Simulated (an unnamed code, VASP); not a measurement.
# Cross-check of Ta2O5 between VASP and the unnamed code

Aim: how closely do two programs agree when they are given the same cell, functional and k mesh? The cell is taken from a series of runs on this material, whose earlier steps may have relaxed, scaled, displaced or heated it; both programs get it as it stands.

Calculated with the unnamed code; plane waves, with VASP 6.6.1 beside it; HSE06.

## 1. Starting point

Symmetry: Pbam, No. 55, orthorhombic system. Conventional cell: a = 6.028 Å, b = 10.407 Å, c = 3.682 Å, α = 90.00°, β = 90.00°, γ = 90.00°. Nearest to Ta lie 5 O at 1.81 to 2.02 Å. O has 2 Ta at 1.92 Å nearest. Nearest to O lie 2 Ta at 1.81 to 2.02 Å. Nearest to O lie 2 Ta at 1.89 Å. Farther neighbours and most contacts between anions are not listed.

Structure file:

```cif
data_structure
_symmetry_space_group_name_H-M 'P 1'
_symmetry_Int_Tables_number 1
_cell_length_a 6.0283
_cell_length_b 10.4070
_cell_length_c 3.6819
_cell_angle_alpha 90.000
_cell_angle_beta 90.000
_cell_angle_gamma 90.000
_cell_volume 230.99
loop_
_atom_site_label
_atom_site_type_symbol
_atom_site_fract_x
_atom_site_fract_y
_atom_site_fract_z
_atom_site_occupancy
Ta1 Ta 0.19270 0.85642 0.50000 1
Ta2 Ta 0.80730 0.14358 0.50000 1
Ta3 Ta 0.69270 0.64358 0.50000 1
Ta4 Ta 0.30730 0.35642 0.50000 1
O5 O 0.26012 0.88990 0.00000 1
O6 O 0.73988 0.11010 0.00000 1
O7 O 0.76012 0.61010 0.00000 1
O8 O 0.23988 0.38990 0.00000 1
O9 O 0.49724 0.77554 0.50000 1
O10 O 0.50276 0.22446 0.50000 1
O11 O 0.99724 0.72446 0.50000 1
O12 O 0.00276 0.27554 0.50000 1
O13 O 0.00000 0.00000 0.50000 1
O14 O 0.50000 0.50000 0.50000 1
```

## 2. VASP: single point, HSE06

A single point takes one fixed geometry, so differences don't come from the geometry; what else differs is listed under the comparison.

Lines of VASP's logs that name or quote its potential files are left out.

The run reads the wave functions of an earlier VASP run, which isn't shown here.

The input, INCAR:

```
SYSTEM = Ta2O5
PREC = Accurate
ENCUT = 520
EDIFF = 1E-06
NELM = 100
ISMEAR = 0
SIGMA = 0.01
LREAL = .FALSE.
ALGO = Normal
LHFCALC = .TRUE.
AEXX = 0.25
GGA = PE
HFSCREEN = 0.208
LASPH = .TRUE.
NBANDS = 66
PRECFOCK = Fast
LORBIT = 11
LWAVE = .FALSE.
LCHARG = .FALSE.
ISIF = 2
```

The input, POSCAR:

```
Ta2O5
1.0
    6.0282563250      0.0000000000      0.0000000000
    0.0000000000     10.4070030000      0.0000000000
    0.0000000000      0.0000000000      3.6818830000
Ta O
4 10
Direct
    0.1926952148      0.8564169957      0.5000000000
    0.8073047852      0.1435830043      0.5000000000
    0.6926952148      0.6435830043      0.5000000000
    0.3073047852      0.3564169957      0.5000000000
    0.2601193081      0.8899030696      0.0000000000
    0.7398806919      0.1100969304      0.0000000000
    0.7601193081      0.6100969304      0.0000000000
    0.2398806919      0.3899030696      0.0000000000
    0.4972351829      0.7755422490      0.5000000000
    0.5027648171      0.2244577510      0.5000000000
    0.9972351829      0.7244577510      0.5000000000
    0.0027648171      0.2755422490      0.5000000000
    0.0000000000      0.0000000000      0.5000000000
    0.5000000000      0.5000000000      0.5000000000
```

The input, KPOINTS:

```
Automatic mesh
0
Gamma
2 2 4
0 0 0
```

The projector-augmented-wave data sets are Ta_pv and O (PBE family, release 64).

Command:

```
$ export OMP_NUM_THREADS=3
$ mpirun -np 1 vasp_std
```

Numbers of over 12 decimals in the logs are rounded to 6 here.

The program printed:

```text
[banner, memory and clock lines left out]
running    1 mpi-ranks, on    1 nodes
 distrk:  each k-point on    1 cores,    1 groups
 distr:  one band on    1 cores,    1 groups
 Offloading initialized ...    1 GPUs detected
 POSCAR found type information on POSCAR TaO
 POSCAR found :  2 types and      14 ions
 LDA part: xc-table for (Slater+PW92), standard interpolation
 found WAVECAR, reading the header
 POSCAR, INCAR and KPOINTS ok, starting setup
 FFT: planning ... GRIDC
 FFT: planning ... GRID_SOFT
 FFT: planning ... GRID
 reading WAVECAR
 the WAVECAR file was read successfully
 initial charge from wavefunction
 entering main loop
       N       E                     dE             d eps       ncg     rms          rms(c)
DAV:   1    -0.164034366012E+03   -0.16403E+03   -0.30176E+00  1742   0.960E+00    0.509E+00
DAV:   2    -0.163951327515E+03    0.83038E-01   -0.43510E-01  1752   0.399E+00    0.246E+00
DAV:   3    -0.163939940230E+03    0.11387E-01   -0.90716E-02  1892   0.143E+00    0.109E+00
DAV:   4    -0.163936296434E+03    0.36438E-02   -0.11723E-02  1872   0.506E-01    0.546E-01
DAV:   5    -0.163935234871E+03    0.10616E-02   -0.46494E-03  1786   0.274E-01    0.273E-01
DAV:   6    -0.163935104663E+03    0.13021E-03   -0.30271E-04  1900   0.893E-02    0.140E-01
DAV:   7    -0.163935040947E+03    0.63717E-04   -0.93352E-05  1886   0.463E-02    0.766E-02
DAV:   8    -0.163935035236E+03    0.57111E-05   -0.20944E-05  1926   0.230E-02    0.455E-02
DAV:   9    -0.163935034368E+03    0.86722E-06   -0.55972E-06  1682   0.136E-02
   1 F= -.16393503E+03 E0= -.16393503E+03  d E =-.916034E-64
```

From OUTCAR (step 2):

```text
ion  position               nearest neighbor table
   1  0.193  0.856  0.500-  11 1.81  13 1.89   5 1.92   5 1.92   9 2.02
   2  0.807  0.144  0.500-  12 1.81  13 1.89   6 1.92   6 1.92  10 2.02
   3  0.693  0.644  0.500-   9 1.81  14 1.89   7 1.92   7 1.92  11 2.02
   4  0.307  0.356  0.500-  10 1.81  14 1.89   8 1.92   8 1.92  12 2.02
   5  0.260  0.890  0.000-   1 1.92   1 1.92
   6  0.740  0.110  0.000-   2 1.92   2 1.92
   7  0.760  0.610  0.000-   3 1.92   3 1.92
   8  0.240  0.390  0.000-   4 1.92   4 1.92
   9  0.497  0.776  0.500-   3 1.81   1 2.02
  10  0.503  0.224  0.500-   4 1.81   2 2.02
  11  0.997  0.724  0.500-   1 1.81   3 2.02
  12  0.003  0.276  0.500-   2 1.81   4 2.02
  13  0.000  0.000  0.500-   1 1.89   2 1.89
  14  0.500  0.500  0.500-   3 1.89   4 1.89

  LATTYP: Found a simple orthorhombic cell.
 ALAT       =     3.6818830000
 B/A-ratio  =     1.6372753629
 C/A-ratio  =     2.8265436463

 Subroutine GETGRP returns: Found  8 space group operations
 (whereof  4 operations were pure point group operations)

The static configuration has the point symmetry C_2h.
 The point group associated with its full space group is D_2h.

 Found     12 irreducible k-points:

   k-points           NKPTS =     12   k-points in BZ     NKDIM =     16   number of bands    NBANDS=     66

   dimension x,y,z NGX =    48 NGY =   80 NGZ =   28
   dimension x,y,z NGXF=    96 NGYF=  160 NGZF=   56

   ENCUT  =  520.0 eV  38.22 Ry    6.18 a.u.  11.21 19.35  6.85*2*pi/ulx,y,z

   NELECT =     104.0000    total number of electrons

 k-points in reciprocal lattice and weights: Automatic mesh
   0.00000000  0.00000000  0.00000000       0.063
   0.50000000  0.00000000  0.00000000       0.063
   0.00000000  0.50000000  0.00000000       0.063
   0.50000000  0.50000000  0.00000000       0.063
   0.00000000  0.00000000  0.25000000       0.125
   0.50000000  0.00000000  0.25000000       0.125
   0.00000000  0.50000000  0.25000000       0.125
   0.50000000  0.50000000  0.25000000       0.125
   0.00000000  0.00000000  0.50000000       0.063
   0.50000000  0.00000000  0.50000000       0.063
   0.00000000  0.50000000  0.50000000       0.063
   0.50000000  0.50000000  0.50000000       0.063

  exchange ACFDT corr.  =         0.00000000  see jH, gK, PRB 81, 115126

 average (electrostatic) potential at core
       1 -38.1766       2 -38.1766       3 -38.1766       4 -38.1766       5 -67.6987
       6 -67.6987       7 -67.6987       8 -67.6987       9 -68.3808      10 -68.3808
      11 -68.3808      12 -68.3808      13 -67.9937      14 -67.9936

 E-fermi :  -1.1249

 k-point     1 :       0.0000    0.0000    0.0000
  band No.  band energies     occupation
    ...
     48      -2.6052      2.00000
     49      -2.4489      2.00000
     50      -2.2125      2.00000
     51      -2.1226      2.00000
     52      -2.0731      2.00000
     53       3.0051      0.00000
     54       3.5136      0.00000
     55       3.6039      0.00000
     56       4.2397      0.00000
     57       4.6093      0.00000
    ...

 k-point     2 :       0.5000    0.0000    0.0000
  band No.  band energies     occupation
    ...
     48      -2.6911      2.00000
     49      -2.6006      2.00000
     50      -2.6006      2.00000
     51      -2.1602      2.00000
     52      -2.1602      2.00000
     53       3.2849      0.00000
     54       3.2849      0.00000
     55       4.7204      0.00000
     56       4.7204      0.00000
     57       4.9630      0.00000
    ...

 k-point     3 :       0.0000    0.5000    0.0000
  band No.  band energies     occupation
    ...
     48      -2.6603      2.00000
     49      -2.2584      2.00000
     50      -2.2584      2.00000
     51      -2.1635      2.00000
     52      -2.1635      2.00000
     53       3.2117      0.00000
     54       3.2117      0.00000
     55       4.1616      0.00000
     56       4.1616      0.00000
     57       5.0049      0.00000
    ...

  Total        3.4791707      5.0893973      2.3237627      0.0000000      0.0000000      0.0000000
  in kB       24.1323131     35.3012080     16.1181421      0.0000000      0.0000000      0.0000000
  external PRESSURE =      25.1838877 kB  Pullay stress =       0.0000000 kB

  energy-cutoff  :      520.00
  volume of cell :      230.99
      direct lattice vectors                 reciprocal lattice vectors
     6.028256325  0.000000000  0.000000000     0.165885448  0.000000000  0.000000000
     0.000000000 10.407003000  0.000000000     0.000000000  0.096089143  0.000000000
     0.000000000  0.000000000  3.681883000     0.000000000  0.000000000  0.271600157

 POSITION                                       TOTAL-FORCE (eV/Angst)
 -----------------------------------------------------------------------------------
      1.16162      8.91273      1.84094        -0.019134      0.060428      0.000000
      4.86664      1.49427      1.84094         0.019134     -0.060428      0.000000
      4.17574      6.69777      1.84094        -0.019134     -0.060428     -0.000000
      1.85251      3.70923      1.84094         0.019134      0.060428      0.000000
      1.56807      9.26122      0.00000         0.072153      0.078357      0.000000
      4.46019      1.14578      0.00000        -0.072153     -0.078357      0.000000
      4.58219      6.34928      0.00000         0.072153     -0.078357      0.000000
      1.44606      4.05772      0.00000        -0.072153      0.078357      0.000000
      2.99746      8.07107      1.84094         0.112986      0.057704      0.000000
      3.03080      2.33593      1.84094        -0.112986     -0.057704      0.000000
      6.01159      7.53943      1.84094         0.112986     -0.057704      0.000000
      0.01667      2.86757      1.84094        -0.112986      0.057704      0.000000
      0.00000      0.00000      1.84094         0.000000      0.000000      0.000000
      3.01413      5.20350      1.84094         0.000000      0.000000      0.000000
 -----------------------------------------------------------------------------------
    total drift:                               -0.000004      0.000023      0.000029

  FREE ENERGIE OF THE ION-ELECTRON SYSTEM (eV)
  ---------------------------------------------------
  free  energy   TOTEN  =      -163.9350343683 eV

  energy  without entropy=     -163.9350343683  energy(sigma->0) =     -163.93503437

 total charge
# of ion       s       p       d       tot
------------------------------------------
    1        0.378   6.374   2.171   8.923
    2        0.378   6.374   2.171   8.923
    3        0.378   6.374   2.171   8.923
    4        0.378   6.374   2.171   8.923
    5        1.575   3.568   0.000   5.143
    6        1.575   3.568   0.000   5.143
    7        1.575   3.568   0.000   5.143
    8        1.575   3.568   0.000   5.143
    9        1.577   3.567   0.000   5.143
   10        1.577   3.567   0.000   5.143
   11        1.577   3.567   0.000   5.143
   12        1.577   3.567   0.000   5.143
   13        1.575   3.587   0.000   5.162
   14        1.575   3.587   0.000   5.162
--------------------------------------------------
tot         17.268  61.207   8.683  87.158

[... 3 further parts left out ...]
```

The run ends at a pressure of 2.52 GPa, with forces up to 0.13 eV/Å.

(Continued in part 2 of 2.)

[Lines on the potential files, build, host, timing and source positions are cut from VASP's logs without a mark.]

[Logs are printed without paths, hosts, clocks, repeated set-up lines and the standing remarks that a program may print on its own settings, such as how far it seeks lower states.]

[Hosts, paths, dates, database ids (printed as entryN), source tags and the programs' standing remarks are cut or masked in the printed files.]

[VASP runs that did not converge can be left out without a line of their own.]
